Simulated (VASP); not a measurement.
# GaAs: optical spectrum

Aim: the dielectric function of GaAs for independent particles, and its static limit with local fields. The cell is of the zinc-blende type, one of the forms listed for this formula. Left out of this account: 1 further run (dielectric: left out by a picked rule on small gaps (direct gap under 1 eV, or under 0.5 eV with spin-orbit coupling)). The start is a cell from a database of measured crystal structures.

Calculated with VASP 6.6.1; PBE; plane waves and PAW (As, Ga_d), in the first sound run; inputs show where later runs differ.

**What experiment says.**

“Evidence of valence band perturbations in GaAsN/GaAs(001): A combined variable-angle spectroscopic ellipsometry and modulated photoreflectance investigation” (2008, arxiv:0805.2212) reports for GaAs, zincblende, by modulated photoreflectance, low-field lineshape fit (semi-insulating GaAs(001) reference substrate, 300 K): band gap (direct gap E0 at Gamma from PR) 1.418 ± 0.005 eV.

Report form: the programs' logs are mostly left out.

## Step 1: The starting structure

It takes space group F-43m (No. 216, cubic). Conventional cell: a = 5.654 Å, b = 5.654 Å, c = 5.654 Å, α = 90.00°, β = 90.00°, γ = 90.00°. Nearest to As lie 4 Ga at 2.45 Å. Nearest to Ga lie 4 As at 2.45 Å. Farther neighbours are not listed.

Coordinates:

```cif
data_structure
_symmetry_space_group_name_H-M 'P 1'
_symmetry_Int_Tables_number 1
_cell_length_a 3.9978
_cell_length_b 3.9978
_cell_length_c 3.9978
_cell_angle_alpha 60.000
_cell_angle_beta 60.000
_cell_angle_gamma 60.000
_cell_volume 45.18
loop_
_atom_site_label
_atom_site_type_symbol
_atom_site_fract_x
_atom_site_fract_y
_atom_site_fract_z
_atom_site_occupancy
As1 As 0.75000 0.75000 0.75000 1
Ga2 Ga 0.00000 0.00000 0.00000 1
```

## Step 2: Ground state

The ground state comes first.

The input, INCAR:

```
SYSTEM = GaAs
PREC = Accurate
ENCUT = 400
EDIFF = 1E-07
NELM = 100
ISMEAR = 0
SIGMA = 0.05
LREAL = .FALSE.
ALGO = Normal
GGA = PE
NBANDS = 15
LORBIT = 11
LWAVE = .FALSE.
LCHARG = .FALSE.
KPAR = 4
```

The input, POSCAR:

```
GaAs
1.0
    0.0000000000      2.8268500000      2.8268500000
    2.8268500000      0.0000000000      2.8268500000
    2.8268500000      2.8268500000      0.0000000000
As Ga
1 1
Direct
    0.7500000000      0.7500000000      0.7500000000
    0.0000000000      0.0000000000      0.0000000000
```

The input, KPOINTS:

```
Automatic mesh
0
Gamma
7 7 7
0 0 0
```

Potentials, in the order of the species: As and Ga_d (PBE family, release 64).

On the command line:

```
mpirun -np 4 vasp_std
```

Run time: 3.4 s. Hardware: 4 MPI ranks of Intel Xeon 6975P-C (Granite Rapids), shared host; peak memory 0.57 GiB.

The gap is read on the k-mesh alone, so it is an upper bound where the band edges lie off the mesh.

This step gave:

```yaml
free_energy_toten: -8.237 eV
fermi_energy: 4.159 eV
pressure: 3.273 GPa
gap_on_the_k_mesh: 0.5161 eV
least_direct_gap_on_the_k_mesh: 0.5161 eV
```

The cell has a gap of 0.516 eV on this mesh and a pressure of +3.3 GPa, which holds the misfit of the given cell and coordinates with this functional, and any error of cutoff, mesh and data sets. Spin-orbit coupling is left out, which can shift or reorder these edges.

## Step 3: Spectrum

LOPTICS sums the direct transitions; the mesh is finer and NBANDS larger than for the ground state.

INCAR, as its differences from that of step 2:

```diff
@@ -10,4 +10,3 @@
 GGA = PE
-NBANDS = 15
-LORBIT = 11
+NBANDS = 32
 LWAVE = .FALSE.
@@ -15 +14,4 @@
 KPAR = 4
+LOPTICS = .TRUE.
+NEDOS = 2000
+CSHIFT = 0.15
```

POSCAR is that of step 2.

The input, KPOINTS:

```
Automatic mesh
0
Gamma
11 11 11
0 0 0
```

On the command line:

```
mpirun -np 4 vasp_std
```

Run time: 8.2 s. Hardware: 4 MPI ranks; peak memory 0.85 GiB; 31 s of CPU time.

These are independent-particle spectra without excitons or local fields, and fine structure depends on the mesh and on CSHIFT.

Numbers from this step:

| Quantity | Value |
| --- | --- |
| free energy (TOTEN) | -8.247 eV |
| Fermi energy | 4.135 eV |
| pressure | 3.306 GPa |
| gap on the k-mesh | 0.5174 eV |
| least direct gap on the k-mesh | 0.5174 eV |

The imaginary dielectric function, xx has structure finer than the step of the table below, so its rows give means over 1 eV, whole bins alone (the curve runs from 0 to 25.0 eV). Peaks (eV: height): 0.5: 9.09, 2.1: 16.8, 4.1: 27.9, 4.9: 19.1.

Absorption under the direct gap is the tail of the CSHIFT broadening, and fine structure depends on the mesh. The imaginary dielectric function, xx by photon energy; means over each step:

```tsv
photon energy (eV)	imaginary dielectric function, xx
1	3.48
2	9.49
3	11.3
4	19.4
5	13.9
6	7.22
7	4.55
8	2.52
9	2.04
10	1.24
11	0.944
12	0.625
13	0.477
14	0.380
15	0.303
16	0.262
17	0.248
18	0.216
19	0.218
20	0.217
21	0.176
22	0.146
23	0.125
24	0.107
```

Real dielectric function, xx against photon energy:

```tsv
photon energy (eV)	real dielectric function, xx
0	19.2
1	14.1
2	20.9
3	11.6
4	9.87
5	-5.64
6	-5.54
7	-5.02
8	-2.98
9	-2.31
10	-1.79
11	-1.44
12	-0.965
13	-0.601
14	-0.411
15	-0.148
16	-0.0226
17	0.144
18	0.226
19	0.305
20	0.343
21	0.384
22	0.451
23	0.483
24	0.543
```

## Step 4: Spectrum at r2SCAN

This step: r2SCAN; plane waves and PAW (As, Ga_d) (VASP 6.6.1).

The spectrum is made again with r2SCAN.

INCAR, as its differences from that of step 3:

```diff
@@ -9,3 +9,4 @@
 ALGO = Normal
-GGA = PE
+METAGGA = R2SCAN
+LASPH = .TRUE.
 NBANDS = 32
```

POSCAR is that of step 3.

KPOINTS is that of step 3.

On the command line:

```
mpirun -np 4 vasp_std
```

Elapsed: 31 s, on 4 MPI ranks; peak memory 0.87 GiB.

The PAW data sets were made with PBE, which is usual practice but a small mismatch for other functionals.

This step gave:

```yaml
free_energy_toten: -27.05 eV
fermi_energy: 3.872 eV
pressure: 0.4031 GPa
gap_on_the_k_mesh: 0.9964 eV
least_direct_gap_on_the_k_mesh: 0.9964 eV
```

The imaginary dielectric function, xx has structure finer than the step of the table below, so its rows give means over 0.5 eV, whole bins alone (the curve runs from 0 to 25.0 eV). Peaks (eV: height): 2.55: 13.5, 4.50: 25.7, 5.31: 18.1.

Absorption under the direct gap is the tail of the CSHIFT broadening, and fine structure depends on the mesh. Imaginary dielectric function, xx against photon energy; means over each step:

```tsv
photon energy (eV)	imaginary dielectric function, xx
0.5	0.414
1.0	2.07
1.5	1.36
2.0	4.06
2.5	9.99
3.0	9.00
3.5	11.0
4.0	13.4
4.5	22.2
5.0	13.3
5.5	14.4
6.0	8.97
6.5	5.99
7.0	5.58
7.5	4.33
8.0	2.79
8.5	2.64
9.0	2.07
9.5	1.93
10.0	1.75
10.5	1.21
11.0	1.09
11.5	0.953
12.0	0.747
12.5	0.644
13.0	0.538
13.5	0.483
14.0	0.439
14.5	0.407
15.0	0.325
15.5	0.307
16.0	0.295
16.5	0.284
17.0	0.245
17.5	0.230
18.0	0.250
18.5	0.214
19.0	0.213
19.5	0.229
20.0	0.204
20.5	0.211
21.0	0.206
21.5	0.192
22.0	0.158
22.5	0.142
23.0	0.138
23.5	0.140
24.0	0.120
24.5	0.105
```

Real dielectric function, xx against photon energy:

```tsv
photon energy (eV)	real dielectric function, xx
0	12.4
1	12.6
2	14.6
3	12.3
4	13.6
5	1.23
6	-4.55
7	-3.79
8	-3.57
9	-2.17
10	-2.06
11	-1.35
12	-1.06
13	-0.740
14	-0.478
15	-0.280
16	-0.0671
17	0.0532
18	0.168
19	0.271
20	0.334
21	0.388
22	0.409
23	0.475
24	0.505
```

## Step 5: Results

```
PBE, independent particles    : eps xx at zero frequency 19.2, centre of weight of eps2 xx, over the range kept, at 4.90 eV, mesh 11×11×11 (not shown to be converged at so small a direct gap)
r2SCAN, independent particles : eps xx at zero frequency 12.4, centre of weight of eps2 xx, over the range kept, at 5.57 eV, mesh 11×11×11 (not shown to be converged at so small a direct gap)
```

Excitons and quasiparticle shifts are absent, so the onset can't be set against measurement and its shape can differ. Spin-orbit coupling is left out; with As and Ga in the cell it can split or shift band edges, by an amount that depends on which atoms form them and isn't tested here. The given cell is kept, although it stands at +3.3 GPa at PBE and ENCUT = 400 eV, which holds the mismatch of the given cell with this functional and any basis-set error.

Calculation against experiment:

| quantity | measured | PBE | r2SCAN |
| --- | --- | --- | --- |
| band gap (direct gap) (eV) | 1.418 | 0.52 (-0.90 eV) | 1.00 (-0.42 eV) |

Measured values from arxiv:0805.2212 (2008).

How well it matches: The band gap is off by -0.90 eV at PBE: a clear miss. Of the levels listed, nearest comes r2SCAN (-0.42 eV). Local and semilocal functionals usually give gaps below the measured ones. An optical gap can lie under the band gap by the exciton's binding. Zero-point and thermal motion shift the measured gap. No cell relaxation is part of this session.

[Lines on the potential files, build, host, timing and source positions are cut from VASP's logs without a mark.]

[Logs are printed without paths, hosts, clocks, repeated set-up lines and the standing remarks that a program may print on its own settings, such as how far it seeks lower states.]

[Hosts, paths, dates, database ids (printed as entryN), source tags and the programs' standing remarks are cut or masked in the printed files.]
